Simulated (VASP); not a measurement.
# HfZrW4 (F-43m) in VASP: notebook

The runs below take HfZrW4 through single point, with PBEsol.

Program: VASP 6.6.1. These are calculated values, not measurements. Logs are shortened: lines on timing, memory, paths and dates and some standing lists are left out, and cuts for length are marked.

**1. The cell of the first run**

It takes space group F-43m (No. 216, cubic). The conventional cell has a = 7.613 Å, b = 7.613 Å, c = 7.613 Å, α = 90.00°, β = 90.00°, γ = 90.00°. Zr (site symmetry -43m) has 12 W at 3.16 Å and 4 Hf at 3.30 Å within 4.2 Å. Hf (site symmetry -43m) has 12 W at 3.16 Å and 4 Zr at 3.30 Å within 4.2 Å. W (site symmetry 3m) has 6 W at 2.69 Å and 3 Hf at 3.16 Å and 3 Zr at 3.16 Å within 3.5 Å.

**2. Single point, PBEsol**

Input file INCAR:

```
ALGO     = Normal         # electronic algorithm
EDIFF    = 1E-6           # SCF threshold, eV
ENCUT    = 500            # plane-wave cutoff, eV
GGA      = PS             # functional
GGA_COMPAT= F            
ISIF     = 2              # what is computed and relaxed
ISMEAR   = 0              # smearing method
LASPH    = T              # aspherical terms in the spheres
LCHARG   = F              # write CHGCAR
LREAL    = F              # projectors in reciprocal space
LWAVE    = F              # write WAVECAR
NBANDS   = 48             # bands
NELM     = 120            # most SCF steps
PREC     = Accurate       # precision mode
SIGMA    = 0.5            # smearing width, eV
```

Input file KPOINTS:

```
k-points
0
Gamma
  3 3 3
```

Input file POSCAR:

```
HfZrW4
1.0
    5.3832310000      0.0000000000      0.0000000000
    2.6916155000      4.6620148004      0.0000000000
    2.6916155000      1.5540049335      4.3953897058
Zr Hf W
1 1 4
Direct
    0.0000000000      0.0000000000      0.0000000000
    0.7500000000      0.7500000000      0.7500000000
    0.3750300000      0.3750300000      0.3750300000
    0.8749100000      0.3750300000      0.3750300000
    0.3750300000      0.3750300000      0.8749100000
    0.3750300000      0.8749100000      0.3750300000
```

Potentials or basis: VASP PAW PBE potentials, release 64 (Zr_sv, Hf_pv, W_sv).

The run is started by

```
$ cat potpaw_PBE.64/Zr_sv/POTCAR potpaw_PBE.64/Hf_pv/POTCAR potpaw_PBE.64/W_sv/POTCAR > POTCAR
$ mpirun -np 1 vasp_std > vasp.out
```

OUTCAR:

```text
EDIFF = 1E-6
   ENCUT = 500
   GGA = PS
   ISIF = 2
   ISMEAR = 0
   LASPH = T
   LREAL = F
   NELM = 120
   PREC = Accurate

 ion  position               nearest neighbor table
   1  0.000  0.000  0.000-   4 3.16   3 3.16   4 3.16   3 3.16   5 3.16   6 3.16   3 3.16   4 3.16
                             5 3.16   5 3.16   6 3.16   6 3.16   2 3.30   2 3.30   2 3.30   2 3.30
   2  0.750  0.750  0.750-   3 3.16   4 3.16   3 3.16   4 3.16   5 3.16   6 3.16   4 3.16   3 3.16
                             5 3.16   5 3.16   6 3.16   6 3.16   1 3.30   1 3.30   1 3.30   1 3.30
   3  0.375  0.375  0.375-   6 2.69   5 2.69   4 2.69   6 2.69   5 2.69   4 2.69   2 3.16   2 3.16
                             2 3.16   1 3.16   1 3.16   1 3.16
   4  0.875  0.375  0.375-   6 2.69   5 2.69   3 2.69   6 2.69   5 2.69   3 2.69   2 3.16   2 3.16
                             2 3.16   1 3.16   1 3.16   1 3.16
   5  0.375  0.375  0.875-   6 2.69   4 2.69   3 2.69   6 2.69   3 2.69   4 2.69   2 3.16   2 3.16
                             2 3.16   1 3.16   1 3.16   1 3.16
   6  0.375  0.875  0.375-   5 2.69   4 2.69   3 2.69   5 2.69   3 2.69   4 2.69   2 3.16   2 3.16
                             2 3.16   1 3.16   1 3.16   1 3.16

  LATTYP: Found a face centered cubic cell.
 ALAT       =     7.6130382895

  Lattice vectors:

 A1 = (   5.3832310000,   0.0000000000,   0.0000000000)
 A2 = (   2.6916155000,   4.6620148004,   0.0000000000)
 A3 = (   2.6916155000,   1.5540049335,   4.3953897058)

Analysis of symmetry for initial positions (statically):
=====================================================================
 Subroutine PRICEL returns:
 Original cell was already a primitive cell.

 Routine SETGRP: Setting up the symmetry group for a
 face centered cubic supercell.

 Subroutine GETGRP returns: Found 24 space group operations
 (whereof 24 operations were pure point group operations)
 out of a pool of 48 trial point group operations.

The static configuration has the point symmetry T_d .

Analysis of symmetry for dynamics (positions and initial velocities):
=====================================================================
 Subroutine PRICEL returns:
 Original cell was already a primitive cell.

 Routine SETGRP: Setting up the symmetry group for a
 face centered cubic supercell.

 Subroutine GETGRP returns: Found 24 space group operations
 (whereof 24 operations were pure point group operations)
 out of a pool of 48 trial point group operations.

The dynamic configuration has the point symmetry T_d .

 Subroutine INISYM returns: Found 24 space group operations
 (whereof 24 operations are pure point group operations),
 and found     1 'primitive' translations

----------------------------------------------------------------------------------------

                                     Primitive cell

  volume of cell :     110.3098

  direct lattice vectors                    reciprocal lattice vectors
     5.383231000  0.000000000  0.000000000     0.185762045 -0.107249767 -0.075837037
     2.691615500  4.662014800  0.000000000     0.000000000  0.214499534 -0.075837037
     2.691615500  1.554004933  4.395389706     0.000000000  0.000000000  0.227511112

  length of vectors
     5.383231000  5.383231000  5.383231000     0.227511112  0.227511112  0.227511112

  position of ions in fractional coordinates (direct lattice)
     0.000000000  0.000000000  0.000000000
     0.750000000  0.750000000  0.750000000
     0.375030000  0.375030000  0.375030000
     0.874910000  0.375030000  0.375030000
     0.375030000  0.375030000  0.874910000
     0.375030000  0.874910000  0.375030000

  ion indices of the primitive-cell ions
   primitive index   ion index
                 1           1
                 2           2
                 3           3
                 4           4
                 5           5
                 6           6

----------------------------------------------------------------------------------------

 KPOINTS: k-points

Automatic generation of k-mesh.
 Grid dimensions read from file:
 generate k-points for:    3    3    3

 Generating k-lattice:

  Cartesian coordinates                     Fractional coordinates (reciprocal lattice)
     0.061920682 -0.035749922 -0.025279012     0.333333333  0.000000000 -0.000000000
     0.000000000  0.071499845 -0.025279012     0.000000000  0.333333333  0.000000000
     0.000000000  0.000000000  0.075837037     0.000000000  0.000000000  0.333333333

  Length of vectors
     0.075837037  0.075837037  0.075837037

  Shift w.r.t. Gamma in fractional coordinates (k-lattice)
     0.000000000  0.000000000  0.000000000

 Subroutine IBZKPT returns following result:
 ===========================================

 Found      4 irreducible k-points:

 Following reciprocal coordinates:
            Coordinates               Weight
  0.000000  0.000000  0.000000      1.000000
  0.333333 -0.000000 -0.000000      8.000000
  0.333333  0.333333 -0.000000      6.000000
 -0.333333  0.333333  0.000000     12.000000
   k-points           NKPTS =      4   k-points in BZ     NKDIM =      4   number of bands    NBANDS=     48
   number of dos      NEDOS =    301   number of ions     NIONS =      6
   total plane-waves  NPLWV =  64000
   dimension x,y,z NGX =    40 NGY =   40 NGZ =   40
   dimension x,y,z NGXF=    80 NGYF=   80 NGZF=   80
   ions per type =               1   1   4
   NGX,Y,Z   is equivalent  to a cutoff of  12.35, 12.35, 12.35 a.u.
   NGXF,Y,Z  is equivalent  to a cutoff of  24.71, 24.71, 24.71 a.u.
 SYSTEM =  unknown system
   PREC   = accura    normal or accurate (medium, high low for compatibility)
   ISTART =      0    job   : 0-new  1-cont  2-samecut
   ICHARG =      2    charge: 1-file 2-atom 10-const
   ISPIN  =      1    spin polarized calculation?
   LNONCOLLINEAR =      F non collinear calculations
   LSORBIT =      F    spin-orbit coupling
   LASPH  =      T    aspherical Exc in radial PAW
   ENCUT  =  500.0 eV  36.75 Ry    6.06 a.u.   9.81  9.81  9.81*2*pi/ulx,y,z
   NELM   =    120;   NELMIN=  2; NELMDL= -5     # of ELM steps
   EDIFF  = 0.1E-05   stopping-criterion for ELM
   LREAL  =      F    real-space projection
   EDIFFG = 0.1E-04   stopping-criterion for IOM
   NSW    =      0    number of steps for IOM
   IBRION =     -1    ionic relax: 0-MD 1-quasi-New 2-CG
   NFREE  =      0    steps in history (QN), initial steepest desc. (CG)
   ISIF   =      2    stress and relaxation
   ISYM   =      2    0-nonsym 1-usesym 2-fastsym
   POTIM  = 0.5000    time-step for ionic-motion
   TEBEG  =    0.0;   TEEND  =   0.0 temperature during run
   PSTRESS=    0.0 pullay stress
   NELECT =      78.0000    total number of electrons
   NUPDOWN=      -1.0000    fix difference up-down
   EMIN   =  10.00;   EMAX   =-10.00  energy-range for DOS
   EFERMI =   0.00;   METHOD = LEGACY
   ISMEAR =     0;   SIGMA  =   0.50  broadening in eV -4-tet -1-fermi 0-gaus
   EFERMI_NEDOS =   21; number of points for ismear=-14 and -15
   IALGO  =     38    algorithm
   IMIX   =      4    mixing-type and parameters
     AMIX     =   0.40;   BMIX     =  1.00
     AMIX_MAG =   1.60;   BMIX_MAG =  1.00
  volume/ion in A,a.u.               =      18.38       124.07
  Fermi-wavevector in a.u.,A,eV,Ry     =   1.458484  2.756135 28.941982  2.127176
  Thomas-Fermi vector in A             =   2.575163
   LORBIT       =      0    0 simple, 1 ext, 2 COOP (PROOUT), +10 PAW based schemes
   GGA     = PS    functional components
   LHFCALC =     F    Hartree Fock is set to
   AEXX    =    0.0000 exact exchange contribution
   IVDW    =     0    specifies the selected vdW correction
   LEPSILON=     F    determine dielectric tensor
   LRPA    =     F    only Hartree local field effects (RPA)
 non-spin polarized calculation
 Gauss-broadening in eV      SIGMA  =   0.50
  energy-cutoff  :      500.00
  volume of cell :      110.31
 maximum number of plane-waves:      2822
   NGX = 19   NGY = 19   NGZ = 19

 number of electron      78.0000000 magnetization

 Free energy of the ion-electron system (eV)
  ---------------------------------------------------
  ext. energy  EPLUGINS =         0.00000000
  ---------------------------------------------------
  free energy    TOTEN  =       -75.67716086 eV

  energy without entropy =      -75.18092910  energy(sigma->0) =      -75.42904498

 E-fermi :   8.7910     XC(G=0): -12.6849

 val. band max:        8.7647407242   @ k =  -0.3333   0.3333   0.0000
 cond. band min:       8.8739118810   @ k =   0.0000   0.0000   0.0000
 fundamental gap:      0.1091711568
 Fermi energy:         8.7910072372

 k-point     1 :       0.0000    0.0000    0.0000
  band No.  band energies     occupation
      1     -64.7983      2.00000
      2     -64.6499      2.00000
      3     -64.6499      2.00000
      4     -64.6499      2.00000
      5     -39.4426      2.00000
      6     -30.0715      2.00000
[... 40 lines left out ...]
     47      11.2750      0.00000
     48      12.6094      0.00000

 k-point     2 :       0.3333   -0.0000   -0.0000
  band No.  band energies     occupation
      1     -64.7735      2.00000
      2     -64.6753      2.00000
      3     -64.6500      2.00000
      4     -64.6500      2.00000
      5     -39.4430      2.00000
      6     -29.8661      2.00000
[... 40 lines left out ...]
     47      11.3162      0.00000
     48      12.1795      0.00000

 k-point     3 :       0.3333    0.3333   -0.0000
  band No.  band energies     occupation
      1     -64.7615      2.00000
      2     -64.6873      2.00000
      3     -64.6500      2.00000
      4     -64.6500      2.00000
      5     -39.4431      2.00000
      6     -29.7492      2.00000
[... 40 lines left out ...]
     47      11.8676      0.00000
     48      11.8681      0.00000

 k-point     4 :      -0.3333    0.3333    0.0000
  band No.  band energies     occupation
      1     -64.7430      2.00000
      2     -64.7059      2.00000
      3     -64.6500      2.00000
      4     -64.6499      2.00000
      5     -39.4433      2.00000
      6     -29.6198      2.00000
[... 40 lines left out ...]
     47      12.1701      0.00000
     48      12.4087      0.00000

------------------------ aborting loop because EDIFF is reached ----------------------------------------

  FORCE on cell =-STRESS in cart. coord.  units (eV):
  Direction    XX          YY          ZZ          XY          YZ          ZX
  --------------------------------------------------------------------------------------
  -------------------------------------------------------------------------------------
  Total       -2.6879250     -2.6879250     -2.6879250     -0.0000000     -0.0000000     -0.0000000
  in kB      -39.0403472    -39.0403472    -39.0403472     -0.0000000     -0.0000000     -0.0000000
  external PRESSURE =     -39.0403472 kB  Pullay stress =       0.0000000 kB

 VOLUME and BASIS-vectors are now :
 -----------------------------------------------------------------------------
  energy-cutoff  :      500.00
  volume of cell :      110.31
      direct lattice vectors                 reciprocal lattice vectors
     5.383231000  0.000000000  0.000000000     0.185762045 -0.107249767 -0.075837037
     2.691615500  4.662014800  0.000000000     0.000000000  0.214499534 -0.075837037
     2.691615500  1.554004933  4.395389706     0.000000000  0.000000000  0.227511112

 POSITION                                       TOTAL-FORCE (eV/Angst)
 -----------------------------------------------------------------------------------
      0.00000      0.00000      0.00000         0.000000     -0.000000     -0.000000
      8.07485      4.66201      3.29654         0.000000     -0.000000     -0.000000
      4.03775      2.33119      1.64840        -0.001416     -0.000818     -0.000578
      6.72872      2.33119      1.64840         0.001416     -0.000818     -0.000578
      5.38323      3.10801      3.84557         0.000000      0.000000      0.001734
      5.38323      4.66164      1.64840         0.000000      0.001635     -0.000578
 -----------------------------------------------------------------------------------
    total drift:                                0.000000      0.000000     -0.000000

  FREE ENERGIE OF THE ION-ELECTRON SYSTEM (eV)
  ---------------------------------------------------
  free  energy   TOTEN  =       -75.6771608612 eV

  energy  without entropy=      -75.1809290957  energy(sigma->0) =      -75.42904498
```

Wall time 57 s (1 thread of Intel Xeon 8259CL, shared host); peak memory 0.25 GiB.

Results:

* Free energy: -75.6772 eV
* Pressure: -3.9 GPa
* Band gap on the k mesh: zero (bands 39 and 40 overlap by 1.16 eV)

Levels at points of the mesh, in eV from the Fermi level:
```tsv
k point	band 37	band 38	band 39	band 40	band 41	band 42
(0.00, 0.00, 0.00)	0.08	0.08	1.14	1.14	1.14	1.75
```

Caveat: the k points lie up to 0.48 Å⁻¹ apart, too coarse for converged energies and pressures of a metal; so wide a smearing shifts energies and pressures; the PAW data sets were made with another functional, which shifts forces and pressure a little; spin-orbit coupling is left out, which moves the levels of the heavy elements.

(Continued in part 2 of 2.)

The gap in the log of VASP goes by the Fermi energy; the results here count the filled bands.